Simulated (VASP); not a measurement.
# SnAu (P6_3/mmc) in VASP: notebook, part 2 of 2

VASP 6.6.1.

### Step 3. Single point, r2SCAN+rVV10

This run uses another cell than the first one, of 22.63 Å³/atom.

POSCAR

```
SnAu
1.0
    4.3288953265      0.0000000000      0.0000000000
   -2.1644476633      3.7489333231      0.0000000000
    0.0000000000      0.0000000000      5.5770649366
Sn Au
2 2
Direct
    0.3333333333      0.6666666667      0.2500000000
    0.6666666667      0.3333333333      0.7500000000
    0.0000000000      0.0000000000      0.0000000000
    0.0000000000      0.0000000000      0.5000000000
```

INCAR.step1

```
ALGO     = Normal         # electronic algorithm
EDIFF    = 1E-5           # SCF threshold, eV
ENCUT    = 550            # plane-wave cutoff, eV
GGA      = PE             # functional
GGA_COMPAT= F            
ISMEAR   = 0              # smearing method
LASPH    = T              # aspherical terms in the spheres
LCHARG   = F              # write CHGCAR
LREAL    = F              # projectors in reciprocal space
LWAVE    = T              # write WAVECAR
NBANDS   = 33             # bands
NELM     = 120            # most SCF steps
PREC     = Accurate       # precision mode
SIGMA    = 0.1            # smearing width, eV
```

INCAR.step2

```
ALGO     = Normal         # electronic algorithm
BPARAM   = 11.95        
CPARAM   = 0.0093       
EDIFF    = 1E-6           # SCF threshold, eV
ENCUT    = 550            # plane-wave cutoff, eV
GGA_COMPAT= F            
ISIF     = 2              # what is computed and relaxed
ISMEAR   = 0              # smearing method
ISTART   = 1            
IVDW_NL  = 2            
LASPH    = T              # aspherical terms in the spheres
LCHARG   = T              # write CHGCAR
LELF     = T              # ELF
LMIXTAU  = T            
LREAL    = F              # projectors in reciprocal space
LUSE_VDW = T            
LVHAR    = T            
LWAVE    = F              # write WAVECAR
METAGGA  = R2SCAN         # meta-GGA
NBANDS   = 33             # bands
NELM     = 120            # most SCF steps
PREC     = Accurate       # precision mode
SIGMA    = 0.1            # smearing width, eV
```

KPOINTS

```
k-points
0
Gamma
  12 12 8
```

Potentials or basis: VASP PAW PBE potentials, release 64 (Sn_d, Au).

Run with:

```console
$ cat potpaw_PBE.64/Sn_d/POTCAR potpaw_PBE.64/Au/POTCAR > POTCAR
$ cp INCAR.step1 INCAR
$ mpirun -np 1 vasp_std > vasp.out
$ cp INCAR.step2 INCAR
$ mpirun -np 1 vasp_std > vasp.out
```

OUTCAR:

```text
BPARAM = 11.95
   EDIFF = 1E-6
   ENCUT = 550
   ISIF = 2
   ISMEAR = 0
   ISTART = 1
   IVDW_NL = 2
   LASPH = T
   LREAL = F
   METAGGA = R2SCAN
   NELM = 120
   PREC = Accurate

 ion  position               nearest neighbor table
   1  0.333  0.667  0.250-   3 2.86   4 2.86   3 2.86   4 2.86   3 2.86   4 2.86   2 3.74   2 3.74
                             2 3.74   2 3.74   2 3.74   2 3.74
   2  0.667  0.333  0.750-   3 2.86   4 2.86   3 2.86   4 2.86   3 2.86   4 2.86   1 3.74   1 3.74
                             1 3.74   1 3.74   1 3.74   1 3.74
   3  0.000  0.000  0.000-   4 2.79   4 2.79   1 2.86   2 2.86   2 2.86   1 2.86   2 2.86   1 2.86

   4  0.000  0.000  0.500-   3 2.79   3 2.79   1 2.86   2 2.86   2 2.86   1 2.86   2 2.86   1 2.86

  LATTYP: Found a hexagonal cell.
 ALAT       =     4.3288953265
 C/A-ratio  =     1.2883344401

  Lattice vectors:

 A1 = (   4.3288953265,   0.0000000000,   0.0000000000)
 A2 = (  -2.1644476633,   3.7489333231,   0.0000000000)
 A3 = (   0.0000000000,   0.0000000000,   5.5770649366)

Analysis of symmetry for initial positions (statically):
[... 177 lines left out ...]
  ---------------------------------------------------
  free energy    TOTEN  =      -150.03230496 eV

  energy without entropy =     -150.02547711  energy(sigma->0) =     -150.02889103

 E-fermi :   8.4013     XC(G=0): -11.9711

 val. band max:        8.3941311908   @ k =   0.0833   0.0000   0.0000
 cond. band min:       8.4117788528   @ k =   0.2500   0.0000   0.2500
 fundamental gap:      0.0176476620
 Fermi energy:         8.4012590821

 k-point     1 :       0.0000    0.0000    0.0000
  band No.  band energies     occupation
      1     -13.9398      2.00000
      2     -13.9398      2.00000
      3     -13.9167      2.00000
      4     -13.9167      2.00000
      5     -13.9098      2.00000
      6     -13.9098      2.00000
[... 853 lines left out ...]
     32      15.0161      0.00000
     33      16.6237      0.00000

 [... further k-points ...]
[... 5 lines left out ...]
  --------------------------------------------------------------------------------------
  -------------------------------------------------------------------------------------
  Total        0.2301960      0.2301960      0.3057003     -0.0000000      0.0000000      0.0000000
  in kB        4.0749093      4.0749093      5.4114789     -0.0000000      0.0000000      0.0000000
  external PRESSURE =       4.5204325 kB  Pullay stress =       0.0000000 kB

 VOLUME and BASIS-vectors are now :
 -----------------------------------------------------------------------------
  energy-cutoff  :      550.00
  volume of cell :       90.51
      direct lattice vectors                 reciprocal lattice vectors
     4.328895326  0.000000000  0.000000000     0.231005817  0.133371270  0.000000000
    -2.164447663  3.748933323  0.000000000     0.000000000  0.266742541  0.000000000
     0.000000000  0.000000000  5.577064937     0.000000000  0.000000000  0.179305784

 POSITION                                       TOTAL-FORCE (eV/Angst)
 -----------------------------------------------------------------------------------
     -0.00000      2.49929      1.39427        -0.000000     -0.000000      0.000000
      2.16445      1.24964      4.18280         0.000000      0.000000      0.000000
      0.00000      0.00000      0.00000        -0.000000      0.000000      0.000000
      0.00000      0.00000      2.78853         0.000000      0.000000      0.000000
 -----------------------------------------------------------------------------------
    total drift:                               -0.000000      0.000000      0.000000

  FREE ENERGIE OF THE ION-ELECTRON SYSTEM (eV)
  ---------------------------------------------------
  free  energy   TOTEN  =      -150.0323049565 eV

  energy  without entropy=     -150.0254771084  energy(sigma->0) =     -150.02889103
```

OSZICAR.step1:

```text
N       E                     dE             d eps       ncg     rms          rms(c)
DAV:   1     0.511086885187E+03    0.51109E+03   -0.24850E+04  6791   0.225E+03
DAV:   2     0.465602673376E+02   -0.46453E+03   -0.44245E+03  6358   0.595E+02
DAV:   3    -0.135790979058E+02   -0.60139E+02   -0.58607E+02  7068   0.169E+02
DAV:   4    -0.158657531778E+02   -0.22867E+01   -0.22737E+01  7209   0.347E+01
DAV:   5    -0.159328470302E+02   -0.67094E-01   -0.67078E-01  8417   0.619E+00    0.105E+01
DAV:   6    -0.148737151980E+02    0.10591E+01   -0.41392E+00  6901   0.132E+01    0.749E+00
DAV:   7    -0.148332342417E+02    0.40481E-01   -0.20544E-01  6959   0.350E+00    0.414E+00
DAV:   8    -0.148150686476E+02    0.18166E-01   -0.44610E-02  7877   0.194E+00    0.298E-01
DAV:   9    -0.148137772255E+02    0.12914E-02   -0.59390E-03  7934   0.801E-01    0.133E-01
DAV:  10    -0.148138027774E+02   -0.25552E-04   -0.11402E-03  7581   0.311E-01    0.401E-02
DAV:  11    -0.148138109895E+02   -0.82121E-05   -0.47077E-05  6788   0.641E-02
   1 F= -.14813811E+02 E0= -.14810387E+02  d E =-.684794E-02
```

Wall time 20 min (1 thread of Oxide Virtual Turin-like, shared host); peak memory 0.63 GiB.

What came out:

| Property | Result |
| --- | --- |
| Free energy | -150.0323 eV |
| Pressure | 0.5 GPa |
| Band gap on the k mesh | zero (bands 25 and 26 overlap by 5.05 eV) |

Stress tensor (GPa, compression positive):
```
0.41 0.00 0.00
0.00 0.41 0.00
0.00 0.00 0.54
```

Levels at points of the mesh, in eV from the Fermi level:
| k point | band 21 | band 22 | band 23 | band 24 | band 25 | band 26 | band 27 | band 28 | band 29 | band 30 |
| --- | --- | --- | --- | --- | --- | --- | --- | --- | --- | --- |
| (0.00, 0.00, 0.00) | -4.06 | -4.06 | -1.08 | 0.90 | 0.90 | 3.20 | 3.30 | 3.48 | 3.48 | 4.30 |
| (0.50, 0.00, 0.00) | -4.13 | -4.05 | -2.24 | -1.97 | -1.96 | -1.12 | 0.68 | 3.89 | 5.01 | 5.08 |
| (0.00, 0.00, 0.50) | -5.11 | -5.11 | 0.15 | 0.15 | 2.65 | 2.65 | 2.65 | 2.65 | 4.95 | 4.95 |
| (0.50, 0.00, 0.50) | -4.71 | -4.71 | -4.11 | -4.11 | 0.55 | 0.55 | 1.80 | 1.80 | 4.94 | 4.94 |

Caveat: the PAW data sets were made with another functional, which shifts forces and pressure a little; spin-orbit coupling is left out, which moves the levels of the heavy elements.

The gap in the log of VASP goes by the Fermi energy; the results here count the filled bands.